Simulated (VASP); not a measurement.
# TbC2 (I4/mmm) in VASP: relaxation of cell and atoms with BLYP+D3(BJ)

Aim: the relaxation of cell and atoms of TbC2 with BLYP+D3(BJ).

All numbers are computed with VASP 6.6.1; they aren't measurements. Logs are shortened: lines on timing, memory, paths and dates and some standing lists are left out, and cuts for length are marked.

### 1 The cell of the first run

It takes space group I4/mmm (No. 139, tetragonal). Conventional cell: a = 3.678 Å, b = 3.678 Å, c = 6.206 Å, α = 90.00°, β = 90.00°, γ = 90.00°. Within 3.2 Å of Tb (site symmetry 4/mmm) lie 10 C at 2.46 to 2.68 Å. C (site symmetry 4mm) has 1 C at 1.29 Å within 1.7 Å.

### 2 Relaxation of cell and atoms, BLYP+D3(BJ), collinear spin, ferromagnetic start

INCAR

```
SYSTEM = TbC2
  AGGAC = 1.0
  AGGAX = 1.0
  ALDAC = 0.0
  ALDAX = 1.0
  ALGO = Normal
  EDIFF = 1E-6
  EDIFFG = -0.005
  ENCUT = 600
  GGA = B5
  IBRION = 2
  ISIF = 3
  ISMEAR = 0
  ISPIN = 2
  IVDW = 12
  KPAR = 4
  LASPH = .TRUE.
  LCHARG = .FALSE.
  LMAXMIX = 6
  LORBIT = 11
  LREAL = .FALSE.
  LWAVE = .FALSE.
  MAGMOM = 6 0 0
  NELM = 150
  NSW = 80
  PREC = Accurate
  SIGMA = 0.1
  VDW_A1 = 0.4298
  VDW_A2 = 4.2359
  VDW_S6 = 1.0
  VDW_S8 = 2.6996
```

KPOINTS

```
k-points
0
G
  14 14 14
  0 0 0
```

POSCAR

```
TbC2
1.0
   -1.8390000000      1.8390000000      3.1030000000
    1.8390000000     -1.8390000000      3.1030000000
    1.8390000000      1.8390000000     -3.1030000000
Tb C
1 2
Direct
    0.0000000000      0.0000000000      0.0000000000
    0.3960000000      0.3960000000      0.0000000000
    0.6040000000      0.6040000000      0.0000000000
```

Potentials or basis: VASP PAW PBE potentials, release 64 (Tb, C).

Launch:

```sh
$ cat potpaw_PBE.64/Tb/POTCAR potpaw_PBE.64/C/POTCAR > POTCAR
$ mpirun -np 4 vasp_std > vasp.out
```

OUTCAR:

```text
SYSTEM = TbC2
   EDIFF = 1E-6
   EDIFFG = -0.005
   ENCUT = 600
   GGA = B5
   IBRION = 2
   ISIF = 3
   ISMEAR = 0
   ISPIN = 2
   IVDW = 12
   LASPH = .TRUE.
   LORBIT = 11
   LREAL = .FALSE.
   NELM = 150
   NSW = 80
   PREC = Accurate
 IVDW          = 12

 ion  position               nearest neighbor table
   1  0.000  0.000  0.000-   2 2.46   3 2.46   3 2.68   2 2.68   3 2.68   3 2.68   3 2.68   2 2.68
                             2 2.68   2 2.68
   2  0.396  0.396  0.000-   3 1.29   1 2.46   1 2.68   1 2.68   1 2.68   1 2.68
   3  0.604  0.604  0.000-   2 1.29   1 2.46   1 2.68   1 2.68   1 2.68   1 2.68

  LATTYP: Found a body centered tetragonal cell.
 ALAT       =     3.6780000000
 C/A-ratio  =     1.6873300707

  Lattice vectors:

 A1 = (  -1.8390000000,   1.8390000000,   3.1030000000)
 A2 = (   1.8390000000,  -1.8390000000,   3.1030000000)
 A3 = (   1.8390000000,   1.8390000000,  -3.1030000000)

Analysis of symmetry for initial positions (statically):
=====================================================================
 Subroutine PRICEL returns:
 Original cell was already a primitive cell.

 Routine SETGRP: Setting up the symmetry group for a
 body centered tetragonal supercell.

 Subroutine GETGRP returns: Found 16 space group operations
 (whereof 16 operations were pure point group operations)
 out of a pool of 16 trial point group operations.

The static configuration has the point symmetry D_4h.

Analysis of symmetry for dynamics (positions and initial velocities):
=====================================================================
 Subroutine PRICEL returns:
 Original cell was already a primitive cell.

 Routine SETGRP: Setting up the symmetry group for a
 body centered tetragonal supercell.

 Subroutine GETGRP returns: Found 16 space group operations
 (whereof 16 operations were pure point group operations)
 out of a pool of 16 trial point group operations.

The dynamic configuration has the point symmetry D_4h.

Analysis of structural, dynamic, and magnetic symmetry:
=====================================================================
 Subroutine PRICEL returns:
 Original cell was already a primitive cell.

 Routine SETGRP: Setting up the symmetry group for a
 body centered tetragonal supercell.

[... 119 lines left out ...]
   EMIN   =  10.00;   EMAX   =-10.00  energy-range for DOS
   EFERMI =   0.00;   METHOD = LEGACY
   ISMEAR =     0;   SIGMA  =   0.10  broadening in eV -4-tet -1-fermi 0-gaus
   EFERMI_NEDOS =   21; number of points for ismear=-14 and -15
   IALGO  =     38    algorithm
   IMIX   =      4    mixing-type and parameters
     AMIX     =   0.40;   BMIX     =  1.00
     AMIX_MAG =   1.60;   BMIX_MAG =  1.00
  volume/ion in A,a.u.               =      13.99        94.42
  Fermi-wavevector in a.u.,A,eV,Ry     =   1.413170  2.670504 27.171499  1.997049
  Thomas-Fermi vector in A             =   2.534843
   LORBIT       =     11    0 simple, 1 ext, 2 COOP (PROOUT), +10 PAW based schemes
   GGA     = B5    functional components
   LHFCALC =     F    Hartree Fock is set to
   AEXX    =    0.0000 exact exchange contribution
   IVDW    =    12    specifies the selected vdW correction
   LEPSILON=     F    determine dielectric tensor
   LRPA    =     F    only Hartree local field effects (RPA)
 conjugate gradient relaxation of ions
 spin polarized calculation
 Gauss-broadening in eV      SIGMA  =   0.10
  energy-cutoff  :      600.00
  volume of cell :       41.98
 maximum number of plane-waves:      1432
   NGX = 17   NGY = 17   NGZ = 17

--------------------------------------- Ionic step        1  -------------------------------------------

 number of electron      27.0000001 magnetization       5.6878072

 Free energy of the ion-electron system (eV)
  ---------------------------------------------------
  ext. energy  EPLUGINS =         0.00000000
  ---------------------------------------------------
  free energy    TOTEN  =       -26.70049562 eV

  energy without entropy =      -26.67815328  energy(sigma->0) =      -26.68932445

------------------------ aborting loop because EDIFF is reached ----------------------------------------

 Edisp (eV)   -1.64840

 E8    (eV) :    -1.2308
[... 108 lines left out ...]
  FREE ENERGIE OF THE ION-ELECTRON SYSTEM (eV)
  ---------------------------------------------------
  free  energy   TOTEN  =       -28.3507134406 eV

  energy  without entropy=      -28.3278872381  energy(sigma->0) =      -28.33930034

[... ionic steps 4 to 17 ...]

--------------------------------------- Ionic step       18  -------------------------------------------

 number of electron      26.9999999 magnetization       5.6822340

------------------------ aborting loop because EDIFF is reached ----------------------------------------
[... 77 lines left out ...]
--------------------------------------- Ionic step       20  -------------------------------------------

 number of electron      26.9999999 magnetization       5.6822902

 Free energy of the ion-electron system (eV)
  ---------------------------------------------------
  ext. energy  EPLUGINS =         0.00000000
  ---------------------------------------------------
  free energy    TOTEN  =       -26.72375681 eV

  energy without entropy =      -26.70107893  energy(sigma->0) =      -26.71241787

 E-fermi :   4.8284     XC(G=0): -10.4675

 val. band max:        4.8283193437   @ k =  -0.4286  -0.4286   0.3571
 cond. band min:       4.8294743458   @ k =   0.3571   0.2143   0.1429
 fundamental gap:      0.0011550022
 Fermi energy:         4.8284408130

 spin component 1

 k-point     1 :       0.0000    0.0000    0.0000
  band No.  band energies     occupation
      1     -40.9130      1.00000
      2     -17.6542      1.00000
      3     -17.6542      1.00000
      4     -17.3487      1.00000
      5     -10.4909      1.00000
      6      -0.6902      1.00000
[... 541 lines left out ...]
     19       7.8794      0.00000
     20       8.9637      0.00000

 [... further k-points ...]

 spin component 2

 k-point     1 :       0.0000    0.0000    0.0000
  band No.  band energies     occupation
      1     -38.4952      1.00000
      2     -15.9100      1.00000
      3     -15.9100      1.00000
      4     -15.6416      1.00000
      5     -10.4862      1.00000
      6      -0.6166      1.00000
[... 577 lines left out ...]
  FREE ENERGIE OF THE ION-ELECTRON SYSTEM (eV)
  ---------------------------------------------------
  free  energy   TOTEN  =       -28.3508585635 eV

  energy  without entropy=      -28.3281806899  energy(sigma->0) =      -28.33951963

 reached required accuracy - stopping structural energy minimisation

 total charge

# of ion       s       p       d       f       tot
--------------------------------------------------
    1        2.024   5.672   0.469   8.129  16.295
    2        0.920   1.619   0.000   0.000   2.539
    3        0.920   1.619   0.000   0.000   2.539
--------------------------------------------------
tot          3.864   8.910   0.469   8.129  21.373

 magnetization (x)

# of ion       s       p       d       f       tot
--------------------------------------------------
    1       -0.005  -0.052   0.025   5.681   5.649
    2       -0.002  -0.019   0.000   0.000  -0.021
    3       -0.002  -0.019   0.000   0.000  -0.021
--------------------------------------------------
tot         -0.009  -0.090   0.025   5.681   5.607
```

OSZICAR:

```text
N       E                     dE             d eps       ncg     rms          rms(c)
DAV:   1     0.170981125831E+03    0.17098E+03   -0.11542E+04 25408   0.710E+03
DAV:   2     0.279618957980E+01   -0.16818E+03   -0.14889E+03 25536   0.470E+02
DAV:   3    -0.290789007650E+02   -0.31875E+02   -0.30376E+02 29880   0.177E+02
DAV:   4    -0.318465820842E+02   -0.27677E+01   -0.27216E+01 36904   0.389E+01
[... 220 lines left out ...]
       N       E                     dE             d eps       ncg     rms          rms(c)
DAV:   1    -0.267237600831E+02    0.50961E-04   -0.95294E-06 26016   0.125E-01    0.886E-02
DAV:   2    -0.267237866954E+02   -0.26612E-04   -0.13272E-04 23052   0.590E-01    0.204E-01
DAV:   3    -0.267237562604E+02    0.30435E-04   -0.10211E-04 23804   0.537E-01    0.341E-02
DAV:   4    -0.267237568060E+02   -0.54553E-06   -0.14751E-06 10924   0.600E-02
  20 F= -.28350859E+02 E0= -.28339520E+02  d E =0.711357E-07  mag=     5.6823
```

CONTCAR:

```text
TbC2
   1.00000000000000
    -1.8483209646352790    1.8483209646352790    3.1114173488755066
     1.8483209646352790   -1.8483209646352790    3.1114173488755066
     1.8483209646352790    1.8483209646352790   -3.1114173488755066
  Tb              C
     1     2
Direct
     0.0000000000000000    0.0000000000000000    0.0000000000000000
     0.3963791148119896    0.3963791148119896    0.0000000000000000
     0.6036208851880104    0.6036208851880104    0.0000000000000000

  0.00000000E+00  0.00000000E+00  0.00000000E+00
  0.00000000E+00  0.00000000E+00  0.00000000E+00
  0.00000000E+00  0.00000000E+00  0.00000000E+00
```

Wall time 20 min (4 MPI ranks of Intel Xeon 6975P-C (Granite Rapids), shared host); peak memory 0.6 GiB.

What came out:

```
Free energy                                           : -28.3509 eV
Relaxed volume                                        : 14.17 Å³/atom
Relaxed cell                                          : a = 4.064 Å, b = 4.064 Å, c = 4.064 Å, α = 125.89°, β = 125.89°, γ = 80.07°
Space group after relaxing (to 0.05 Å)                : I4/mmm (No. 139)
Energy gained by relaxing                             : 0.7 meV/atom
Ionic steps                                           : 20
Pressure after relaxing                               : 0.0 GPa
Net moment                                            : 5.68 μB per cell
Site moments                                          : Tb +5.65; C -0.02 μB
Valence electrons inside the program's atomic spheres : Tb 16.30; C 2.54
Dispersion energy per atom                            : -0.542 eV
```

Forces on the atoms (eV/Å):
```
Tb   0.000  0.000  0.000
C    0.000  0.000  0.002
C    0.000  0.000 -0.002
```

The path:
| step | energy change (eV) | largest force (eV/Å) | pressure (GPa) | volume (Å³) |
| --- | --- | --- | --- | --- |
| 1 | 0.0000 | 0.0772 | 1.00 | 41.98 |
| 2 | -0.0018 | 0.1279 | 0.12 | 42.51 |
| 3 | -0.0018 | 0.1038 | 0.40 | 42.45 |
| 4 | -0.0018 | 0.1143 | 0.21 | 42.48 |
| 5 | 0.0011 | 0.5293 | -1.45 | 42.80 |
| 6 | -0.0019 | 0.0055 | -0.10 | 42.53 |
| 7 | -0.0019 | 0.0212 | 0.03 | 42.52 |
| 8 | -0.0019 | 0.0126 | 0.07 | 42.53 |
| 9 | -0.0019 | 0.0106 | 0.00 | 42.53 |
| 10 | -0.0020 | 0.0075 | 0.04 | 42.53 |
| 11 | -0.0019 | 0.0046 | 0.07 | 42.52 |
| 12 | -0.0020 | 0.0064 | -0.01 | 42.53 |
| 13 | -0.0020 | 0.0083 | 0.02 | 42.53 |
| 14 | -0.0020 | 0.0082 | -0.04 | 42.53 |
| 15 | -0.0020 | 0.0082 | -0.02 | 42.53 |
| 16 | -0.0020 | 0.0099 | -0.07 | 42.53 |
| 17 | -0.0020 | 0.0388 | 0.10 | 42.49 |
| 18 | -0.0020 | 0.0026 | 0.00 | 42.52 |
| 19 | -0.0020 | 0.0004 | -0.09 | 42.52 |
| 20 | -0.0020 | 0.0020 | -0.04 | 42.52 |

Final structure:
```xyz
3
Lattice="-1.8483 1.8483 3.1114 1.8483 -1.8483 3.1114 1.8483 1.8483 -3.1114" Properties=species:S:1:pos:R:3 pbc="T T T"
Tb    0.0000    0.0000    0.0000
C     0.0000    0.0000    2.4666
C     0.0000    0.0000    3.7562
```

Levels at points of the mesh, in eV from the Fermi level:
Spin up:
```
           k point  band 13  band 14  band 15  band 16  band 17  band 18  band 19  band 20
(0.00, 0.00, 0.00)    -3.21    -3.13    -2.50    -2.50    -0.15    -0.15     0.69     2.80
(0.50, 0.00, 0.00)    -3.94    -3.94    -3.28    -2.60     2.56     3.50     3.76     3.99
(0.50, 0.50, 0.00)    -3.84    -3.72    -3.05    -3.03    -2.40     2.96     4.64     5.68
(0.50, 0.50, 0.50)    -3.25    -3.10    -3.10    -2.69    -0.54     4.12     4.34     4.34
```
Spin down:
| k point | band 9 | band 10 | band 11 | band 12 | band 13 | band 14 |
| --- | --- | --- | --- | --- | --- | --- |
| (0.00, 0.00, 0.00) | -3.22 | -0.13 | -0.02 | -0.02 | 0.33 | 0.33 |
| (0.50, 0.00, 0.00) | -2.81 | -0.33 | -0.01 | 0.08 | 0.23 | 0.66 |
| (0.50, 0.50, 0.00) | -3.41 | -2.30 | -0.08 | 0.12 | 0.15 | 0.40 |
| (0.50, 0.50, 0.50) | -2.62 | -0.20 | -0.11 | 0.20 | 0.41 | 0.41 |

Caveat: the magnetic or orbital state may not be the lowest; the PAW data sets were made with another functional, which shifts forces and pressure a little; spin-orbit coupling is left out, which moves the levels of the heavy elements; without U or exact exchange the f levels are misplaced, which can shift volumes; pairwise dispersion overbinds metals, which lowers pressure and volume. The state reached can hang on the start; a lower one may exist.
